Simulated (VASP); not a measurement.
# HgPd (P4/mmm) in VASP: notebook

HgPd is run at these levels: r2SCAN; tasks: single point.

Everything below comes from runs of VASP 6.6.1. Logs are shortened: lines on timing, memory, paths and dates and some standing lists are left out, and cuts for length are marked.

### 1 The cell of the first run

It takes space group P4/mmm (No. 123, tetragonal). Conventional cell: a = 2.981 Å, b = 2.981 Å, c = 3.698 Å, α = 90.00°, β = 90.00°, γ = 90.00°. Within 3.7 Å of Hg (site symmetry 4/mmm) lie 8 Pd at 2.80 Å and 6 Hg at 2.98 to 3.70 Å. Within 3.7 Å of Pd (site symmetry 4/mmm) lie 8 Hg at 2.80 Å and 6 Pd at 2.98 to 3.70 Å.

### 2 Single point, r2SCAN (16.43 Å³/atom)

Input file POSCAR:

```
HgPd
1.0
    2.9809216736      0.0000000000      0.0000000000
    0.0000000000      2.9809216736      0.0000000000
    0.0000000000      0.0000000000      3.6981258431
Hg Pd
1 1
Direct
    0.0000000000      0.0000000000      0.0000000000
    0.5000000000      0.5000000000      0.5000000000
```

Input file INCAR.step1:

```
SYSTEM = HgPd
  PREC = Accurate
  ENCUT = 520
  ISMEAR = 0
  SIGMA = 0.1
  LREAL = .FALSE.
  LASPH = .TRUE.
  NELM = 100
  NBANDS = 18
  GGA = PE
  ALGO = Normal
  EDIFF = 1E-4
  LWAVE = .TRUE.
  LCHARG = .FALSE.
```

Input file INCAR.step2:

```
SYSTEM = HgPd
  PREC = Accurate
  ENCUT = 520
  EDIFF = 1E-6
  ISMEAR = 0
  SIGMA = 0.1
  LREAL = .FALSE.
  LASPH = .TRUE.
  NELM = 100
  ALGO = Normal
  ISIF = 2
  LWAVE = .FALSE.
  LCHARG = .TRUE.
  METAGGA = R2SCAN
  LMIXTAU = .TRUE.
  LELF = .TRUE.
  LVHAR = .TRUE.
  NBANDS = 18
  ISTART = 1
```

Input file KPOINTS:

```
Automatic mesh
0
G
  14 14 12
  0 0 0
```

Potentials or basis: VASP PAW PBE potentials, release 64 (Hg, Pd).

The run is started by

```sh
cat potpaw_PBE.64/Hg/POTCAR potpaw_PBE.64/Pd/POTCAR > POTCAR
cp INCAR.step1 INCAR
mpirun -np 1 vasp_std > vasp.out
cp INCAR.step2 INCAR
mpirun -np 1 vasp_std > vasp.out
```

OUTCAR:

```text
SYSTEM = HgPd
   PREC = Accurate
   ENCUT = 520
   EDIFF = 1E-6
   ISMEAR = 0
   LREAL = .FALSE.
   LASPH = .TRUE.
   NELM = 100
   ISIF = 2
   METAGGA = R2SCAN
   ISTART = 1

 ion  position               nearest neighbor table
   1  0.000  0.000  0.000-   2 2.80   2 2.80   2 2.80   2 2.80   2 2.80   2 2.80   2 2.80   2 2.80

   2  0.500  0.500  0.500-   1 2.80   1 2.80   1 2.80   1 2.80   1 2.80   1 2.80   1 2.80   1 2.80

  LATTYP: Found a simple tetragonal cell.
 ALAT       =     2.9809216736
 C/A-ratio  =     1.2405981264

  Lattice vectors:

 A1 = (   2.9809216736,   0.0000000000,   0.0000000000)
 A2 = (   0.0000000000,   2.9809216736,   0.0000000000)
 A3 = (   0.0000000000,   0.0000000000,   3.6981258431)

Analysis of symmetry for initial positions (statically):
=====================================================================
 Subroutine PRICEL returns:
 Original cell was already a primitive cell.

 Routine SETGRP: Setting up the symmetry group for a
 simple tetragonal supercell.

 Subroutine GETGRP returns: Found 16 space group operations
 (whereof 16 operations were pure point group operations)
 out of a pool of 16 trial point group operations.

The static configuration has the point symmetry D_4h.

Analysis of symmetry for dynamics (positions and initial velocities):
=====================================================================
 Subroutine PRICEL returns:
 Original cell was already a primitive cell.

 Routine SETGRP: Setting up the symmetry group for a
 simple tetragonal supercell.

 Subroutine GETGRP returns: Found 16 space group operations
 (whereof 16 operations were pure point group operations)
 out of a pool of 16 trial point group operations.

The dynamic configuration has the point symmetry D_4h.

 Subroutine INISYM returns: Found 16 space group operations
 (whereof 16 operations are pure point group operations),
 and found     1 'primitive' translations

----------------------------------------------------------------------------------------

                                     Primitive cell

  volume of cell :      32.8612

  direct lattice vectors                    reciprocal lattice vectors
     2.980921674  0.000000000  0.000000000     0.335466714  0.000000000  0.000000000
     0.000000000  2.980921674  0.000000000     0.000000000  0.335466714  0.000000000
     0.000000000  0.000000000  3.698125843     0.000000000  0.000000000  0.270407239

  length of vectors
     2.980921674  2.980921674  3.698125843     0.335466714  0.335466714  0.270407239

  position of ions in fractional coordinates (direct lattice)
     0.000000000  0.000000000  0.000000000
     0.500000000  0.500000000  0.500000000

  ion indices of the primitive-cell ions
   primitive index   ion index
                 1           1
                 2           2

----------------------------------------------------------------------------------------

 KPOINTS: Automatic mesh

Automatic generation of k-mesh.
 Grid dimensions read from file:
 generate k-points for:   14   14   12

 Generating k-lattice:

  Cartesian coordinates                     Fractional coordinates (reciprocal lattice)
     0.023961908  0.000000000  0.000000000     0.071428571  0.000000000  0.000000000
     0.000000000  0.023961908  0.000000000     0.000000000  0.071428571  0.000000000
     0.000000000  0.000000000  0.022533937     0.000000000  0.000000000  0.083333333

  Length of vectors
     0.023961908  0.023961908  0.022533937

  Shift w.r.t. Gamma in fractional coordinates (k-lattice)
     0.000000000  0.000000000  0.000000000

 Subroutine IBZKPT returns following result:
 ===========================================

 Found    252 irreducible k-points:

 Following reciprocal coordinates:
            Coordinates               Weight
  0.000000  0.000000  0.000000      1.000000
  0.071429  0.000000  0.000000      4.000000
  0.142857  0.000000  0.000000      4.000000
  0.214286  0.000000  0.000000      4.000000
  0.285714  0.000000  0.000000      4.000000
  0.357143  0.000000  0.000000      4.000000
[... 16 lines left out ...]
  0.285714  0.214286  0.000000      8.000000
  0.357143  0.214286  0.000000      8.000000
 [... further k-points ...]
   k-points           NKPTS =    252   k-points in BZ     NKDIM =    252   number of bands    NBANDS=     18
   number of dos      NEDOS =    301   number of ions     NIONS =      2
   total plane-waves  NPLWV =  16128
   dimension x,y,z NGX =    24 NGY =   24 NGZ =   28
   dimension x,y,z NGXF=    48 NGYF=   48 NGZF=   56
   ions per type =               1   1
   NGX,Y,Z   is equivalent  to a cutoff of  13.38, 13.38, 12.59 a.u.
   NGXF,Y,Z  is equivalent  to a cutoff of  26.77, 26.77, 25.17 a.u.
 SYSTEM =  HgPd
   PREC   = accura    normal or accurate (medium, high low for compatibility)
   ISTART =      1    job   : 0-new  1-cont  2-samecut
   ICHARG =      0    charge: 1-file 2-atom 10-const
   ISPIN  =      1    spin polarized calculation?
   LNONCOLLINEAR =      F non collinear calculations
   LSORBIT =      F    spin-orbit coupling
   LASPH  =      T    aspherical Exc in radial PAW
   ENCUT  =  520.0 eV  38.22 Ry    6.18 a.u.   5.54  5.54  6.88*2*pi/ulx,y,z
   NELM   =    100;   NELMIN=  2; NELMDL=  0     # of ELM steps
   EDIFF  = 0.1E-05   stopping-criterion for ELM
   LREAL  =      F    real-space projection
   EDIFFG = 0.1E-04   stopping-criterion for IOM
   NSW    =      0    number of steps for IOM
   IBRION =     -1    ionic relax: 0-MD 1-quasi-New 2-CG
   NFREE  =      0    steps in history (QN), initial steepest desc. (CG)
   ISIF   =      2    stress and relaxation
   ISYM   =      2    0-nonsym 1-usesym 2-fastsym
   POTIM  = 0.5000    time-step for ionic-motion
   TEBEG  =    0.0;   TEEND  =   0.0 temperature during run
   PSTRESS=    0.0 pullay stress
   NELECT =      22.0000    total number of electrons
   NUPDOWN=      -1.0000    fix difference up-down
   EMIN   =  10.00;   EMAX   =-10.00  energy-range for DOS
   EFERMI =   0.00;   METHOD = LEGACY
   ISMEAR =     0;   SIGMA  =   0.10  broadening in eV -4-tet -1-fermi 0-gaus
   EFERMI_NEDOS =   21; number of points for ismear=-14 and -15
   IALGO  =     38    algorithm
   IMIX   =      4    mixing-type and parameters
     AMIX     =   0.40;   BMIX     =  1.00
     AMIX_MAG =   1.60;   BMIX_MAG =  1.00
  volume/ion in A,a.u.               =      16.43       110.88
  Fermi-wavevector in a.u.,A,eV,Ry     =   1.432149  2.706369 27.906229  2.051050
  Thomas-Fermi vector in A             =   2.551808
   LORBIT       =      0    0 simple, 1 ext, 2 COOP (PROOUT), +10 PAW based schemes
   METAGGA = R2SCAN    functional components
   LHFCALC =     F    Hartree Fock is set to
   AEXX    =    0.0000 exact exchange contribution
   IVDW    =     0    specifies the selected vdW correction
   LEPSILON=     F    determine dielectric tensor
   LRPA    =     F    only Hartree local field effects (RPA)
 non-spin polarized calculation
 Gauss-broadening in eV      SIGMA  =   0.10
  energy-cutoff  :      520.00
  volume of cell :       32.86
 maximum number of plane-waves:       914
 NGX is ok and might be reduce to    24
   NGX = 11   NGY = 11   NGZ = 13

 number of electron      21.9999997 magnetization

 Free energy of the ion-electron system (eV)
  ---------------------------------------------------
  ext. energy  EPLUGINS =         0.00000000
  ---------------------------------------------------
  free energy    TOTEN  =       -72.62206056 eV

  energy without entropy =      -72.61970847  energy(sigma->0) =      -72.62088451

 E-fermi :   7.3493     XC(G=0): -13.6397

 val. band max:        7.3332690727   @ k =   0.0714   0.0714   0.2500
 cond. band min:       7.3653679723   @ k =   0.4286   0.0714   0.4167
 fundamental gap:      0.0320988995
 Fermi energy:         7.3493424765

 k-point     1 :       0.0000    0.0000    0.0000
  band No.  band energies     occupation
      1      -3.0343      2.00000
      2      -2.0065      2.00000
      3      -1.6272      2.00000
      4      -0.2397      2.00000
      5      -0.2397      2.00000
      6       0.3037      2.00000
[... 10 lines left out ...]
     17      23.6980      0.00000
     18      24.7747      0.00000

 k-point     2 :       0.0714    0.0000    0.0000
  band No.  band energies     occupation
      1      -2.9215      2.00000
      2      -1.9528      2.00000
      3      -1.5868      2.00000
      4      -0.2778      2.00000
      5      -0.2227      2.00000
      6       0.2688      2.00000
[... 10 lines left out ...]
     17      23.8144      0.00000
     18      25.1151      0.00000

 k-point     3 :       0.1429    0.0000    0.0000
  band No.  band energies     occupation
      1      -2.6110      2.00000
      2      -1.7809      2.00000
      3      -1.4655      2.00000
      4      -0.3833      2.00000
      5      -0.1742      2.00000
      6       0.1725      2.00000
[... 10 lines left out ...]
     17      24.0126      0.00000
     18      25.1379      0.00000

 k-point     4 :       0.2143    0.0000    0.0000
  band No.  band energies     occupation
      1      -2.2220      2.00000
      2      -1.4418      2.00000
      3      -1.2428      2.00000
      4      -0.5323      2.00000
      5      -0.1022      2.00000
      6       0.0362      2.00000
[... 10 lines left out ...]
     17      23.9154      0.00000
     18      23.9731      0.00000

 k-point     5 :       0.2857    0.0000    0.0000
  band No.  band energies     occupation
      1      -1.9272      2.00000
      2      -1.1189      2.00000
      3      -0.6934      2.00000
      4      -0.6447      2.00000
      5      -0.1110      2.00000
      6      -0.0193      2.00000
[... 10 lines left out ...]
     17      23.1825      0.00000
     18      23.7697      0.00000

 k-point     6 :       0.3571    0.0000    0.0000
  band No.  band energies     occupation
      1      -1.7396      2.00000
      2      -0.8974      2.00000
      3      -0.8348      2.00000
      4      -0.2403      2.00000
      5       0.0582      2.00000
      6       0.3113      2.00000
[... 10 lines left out ...]
     17      21.8120      0.00000
     18      23.6838      0.00000

 k-point     7 :       0.4286    0.0000    0.0000
  band No.  band energies     occupation
      1      -1.6281      2.00000
      2      -0.9306      2.00000
      3      -0.7429      2.00000
      4      -0.3280      2.00000
      5       0.1137      2.00000
      6       1.3838      2.00000
[... 10 lines left out ...]
     17      22.3002      0.00000
     18      23.7253      0.00000

 k-point     8 :       0.5000    0.0000    0.0000
  band No.  band energies     occupation
      1      -1.5901      2.00000
      2      -0.9645      2.00000
      3      -0.6867      2.00000
      4      -0.3589      2.00000
      5       0.1339      2.00000
      6       2.0700      2.00000
[... 10 lines left out ...]
     17      23.4675      0.00000
     18      23.9207      0.00000
[... 229 lines left out ...]
     17      21.9336      0.00000
     18      22.7557      0.00000

 k-point    20 :       0.4286    0.1429    0.0000
  band No.  band energies     occupation
      1      -1.2045      2.00000
      2      -1.0188      2.00000
      3      -0.8391      2.00000
      4      -0.7550      2.00000
      5      -0.2663      2.00000
      6       1.9062      2.00000
[... 10 lines left out ...]
     17      20.3595      0.00000
     18      21.5639      0.00000

 k-point    21 :       0.5000    0.1429    0.0000
  band No.  band energies     occupation
      1      -1.1534      2.00000
      2      -1.0544      2.00000
      3      -0.8528      2.00000
      4      -0.7443      2.00000
      5      -0.2683      2.00000
      6       2.7667      2.00000
[... 10 lines left out ...]
     17      19.7272      0.00000
     18      20.8894      0.00000

 k-point    22 :       0.2143    0.2143    0.0000
  band No.  band energies     occupation
      1      -1.3479      2.00000
      2      -1.1249      2.00000
      3      -1.0876      2.00000
      4      -0.7134      2.00000
      5      -0.3756      2.00000
      6      -0.0440      2.00000
[... 10 lines left out ...]
     17      23.8947      0.00000
     18      24.8874      0.00000

 k-point    23 :       0.2857    0.2143    0.0000
  band No.  band energies     occupation
      1      -1.2030      2.00000
      2      -1.0385      2.00000
      3      -0.8602      2.00000
      4      -0.7875      2.00000
      5      -0.4794      2.00000
      6       0.3516      2.00000
[... 10 lines left out ...]
     17      22.5425      0.00000
     18      23.4586      0.00000

 k-point    24 :       0.3571    0.2143    0.0000
  band No.  band energies     occupation
      1      -1.1957      2.00000
      2      -1.0067      2.00000
      3      -0.9607      2.00000
      4      -0.6569      2.00000
      5      -0.5535      2.00000
      6       1.2300      2.00000
[... 10 lines left out ...]
     17      21.3288      0.00000
     18      21.9309      0.00000

 [... further k-points ...]

------------------------ aborting loop because EDIFF is reached ----------------------------------------

  FORCE on cell =-STRESS in cart. coord.  units (eV):
  Direction    XX          YY          ZZ          XY          YZ          ZX
  --------------------------------------------------------------------------------------
  -------------------------------------------------------------------------------------
  Total        2.3443135      2.3443135      2.4056993      0.0000000      0.0000000      0.0000000
  in kB      114.2992695    114.2992695    117.2921936      0.0000000      0.0000000      0.0000000
  external PRESSURE =     115.2969109 kB  Pullay stress =       0.0000000 kB

 VOLUME and BASIS-vectors are now :
 -----------------------------------------------------------------------------
  energy-cutoff  :      520.00
  volume of cell :       32.86
      direct lattice vectors                 reciprocal lattice vectors
     2.980921674  0.000000000  0.000000000     0.335466714  0.000000000  0.000000000
     0.000000000  2.980921674  0.000000000     0.000000000  0.335466714  0.000000000
     0.000000000  0.000000000  3.698125843     0.000000000  0.000000000  0.270407239

 POSITION                                       TOTAL-FORCE (eV/Angst)
 -----------------------------------------------------------------------------------
      0.00000      0.00000      0.00000         0.000000      0.000000      0.000000
      1.49046      1.49046      1.84906         0.000000      0.000000      0.000000
 -----------------------------------------------------------------------------------
    total drift:                                0.000000      0.000000     -0.000000

  FREE ENERGIE OF THE ION-ELECTRON SYSTEM (eV)
  ---------------------------------------------------
  free  energy   TOTEN  =       -72.6220605611 eV

  energy  without entropy=      -72.6197084661  energy(sigma->0) =      -72.62088451
```

It took 1.8 min on 1 thread of Intel Xeon 6975P-C (Granite Rapids), shared host; peak memory 0.27 GiB.

What came out:

```
Free energy            : -72.6221 eV
Pressure               : 11.5 GPa
Band gap on the k mesh : zero (bands 11 and 12 overlap by 4.30 eV)
```

Caveat: the cell stands under pressure; the PAW data sets were made with another functional, which shifts forces and pressure a little; spin-orbit coupling is left out, which moves the levels of the heavy elements.

### 3 Single point, r2SCAN

This run uses another cell than the first one, of 16.95 Å³/atom.

Input file POSCAR:

```
HgPd
1.0
    3.0299525574      0.0000000000      0.0000000000
    0.0000000000      3.0299525574      0.0000000000
    0.0000000000      0.0000000000      3.6920000000
Hg Pd
1 1
Direct
    0.0000000000      0.0000000000      0.0000000000
    0.5000000000      0.5000000000      0.5000000000
```

INCAR.step1: that of step 2 with these lines changed.

```diff
@@ -7,3 +7,3 @@
   LASPH = .TRUE.
-  NELM = 100
+  NELM = 80
   NBANDS = 18
```

Input file INCAR.step2:

```
SYSTEM = HgPd
  PREC = Accurate
  ENCUT = 520
  EDIFF = 1E-6
  ISMEAR = 0
  SIGMA = 0.1
  LREAL = .FALSE.
  LASPH = .TRUE.
  NELM = 80
  ALGO = Normal
  ISIF = 2
  LWAVE = .FALSE.
  LCHARG = .FALSE.
  METAGGA = R2SCAN
  LMIXTAU = .TRUE.
  NBANDS = 18
  ISTART = 1
```

Input file KPOINTS:

```
regular mesh
0
G
  14 14 12
  0 0 0
```

Potentials or basis: VASP PAW PBE potentials, release 64 (Hg, Pd).

The run is started by

```sh
cat potpaw_PBE.64/Hg/POTCAR potpaw_PBE.64/Pd/POTCAR > POTCAR
cp INCAR.step1 INCAR
mpirun -np 1 vasp_std > vasp.out
cp INCAR.step2 INCAR
mpirun -np 1 vasp_std > vasp.out
```

Run time: 1.8 min. Hardware: 1 thread of Intel Xeon 6975P-C (Granite Rapids), shared host; peak memory 0.28 GiB.

It converged, with:

| Property | Result |
| --- | --- |
| Free energy | -72.6769 eV |
| Pressure | 6.0 GPa |
| Band gap on the k mesh | zero (bands 11 and 12 overlap by 4.21 eV) |

Stress tensor (GPa, compression positive):
```
5.73 0.00 0.00
0.00 5.73 0.00
0.00 0.00 6.60
```

Levels at points of the mesh, in eV from the Fermi level:
```
           k point  band 9  band 10  band 11  band 12  band 13  band 14
(0.00, 0.00, 0.00)   -1.71    -1.71    -1.59     2.84     8.53     8.53
(0.50, 0.00, 0.00)   -3.69    -2.68    -2.16     0.13    10.42    10.50
(0.50, 0.50, 0.00)   -1.88    -1.01    -0.05    -0.05     3.18     6.62
(0.00, 0.00, 0.50)   -2.59    -2.59    -2.02    -1.76    13.32    13.32
(0.50, 0.00, 0.50)   -1.70    -1.57    -1.47    -0.83     1.95     4.67
(0.50, 0.50, 0.50)   -1.89    -1.00     1.54     5.65     5.65     6.71
```

Caveat: the cell stands under pressure; the PAW data sets were made with another functional, which shifts forces and pressure a little; spin-orbit coupling is left out, which moves the levels of the heavy elements.

[end of part 1 of 2]

The gap in the log of VASP goes by the Fermi energy; the results here count the filled bands.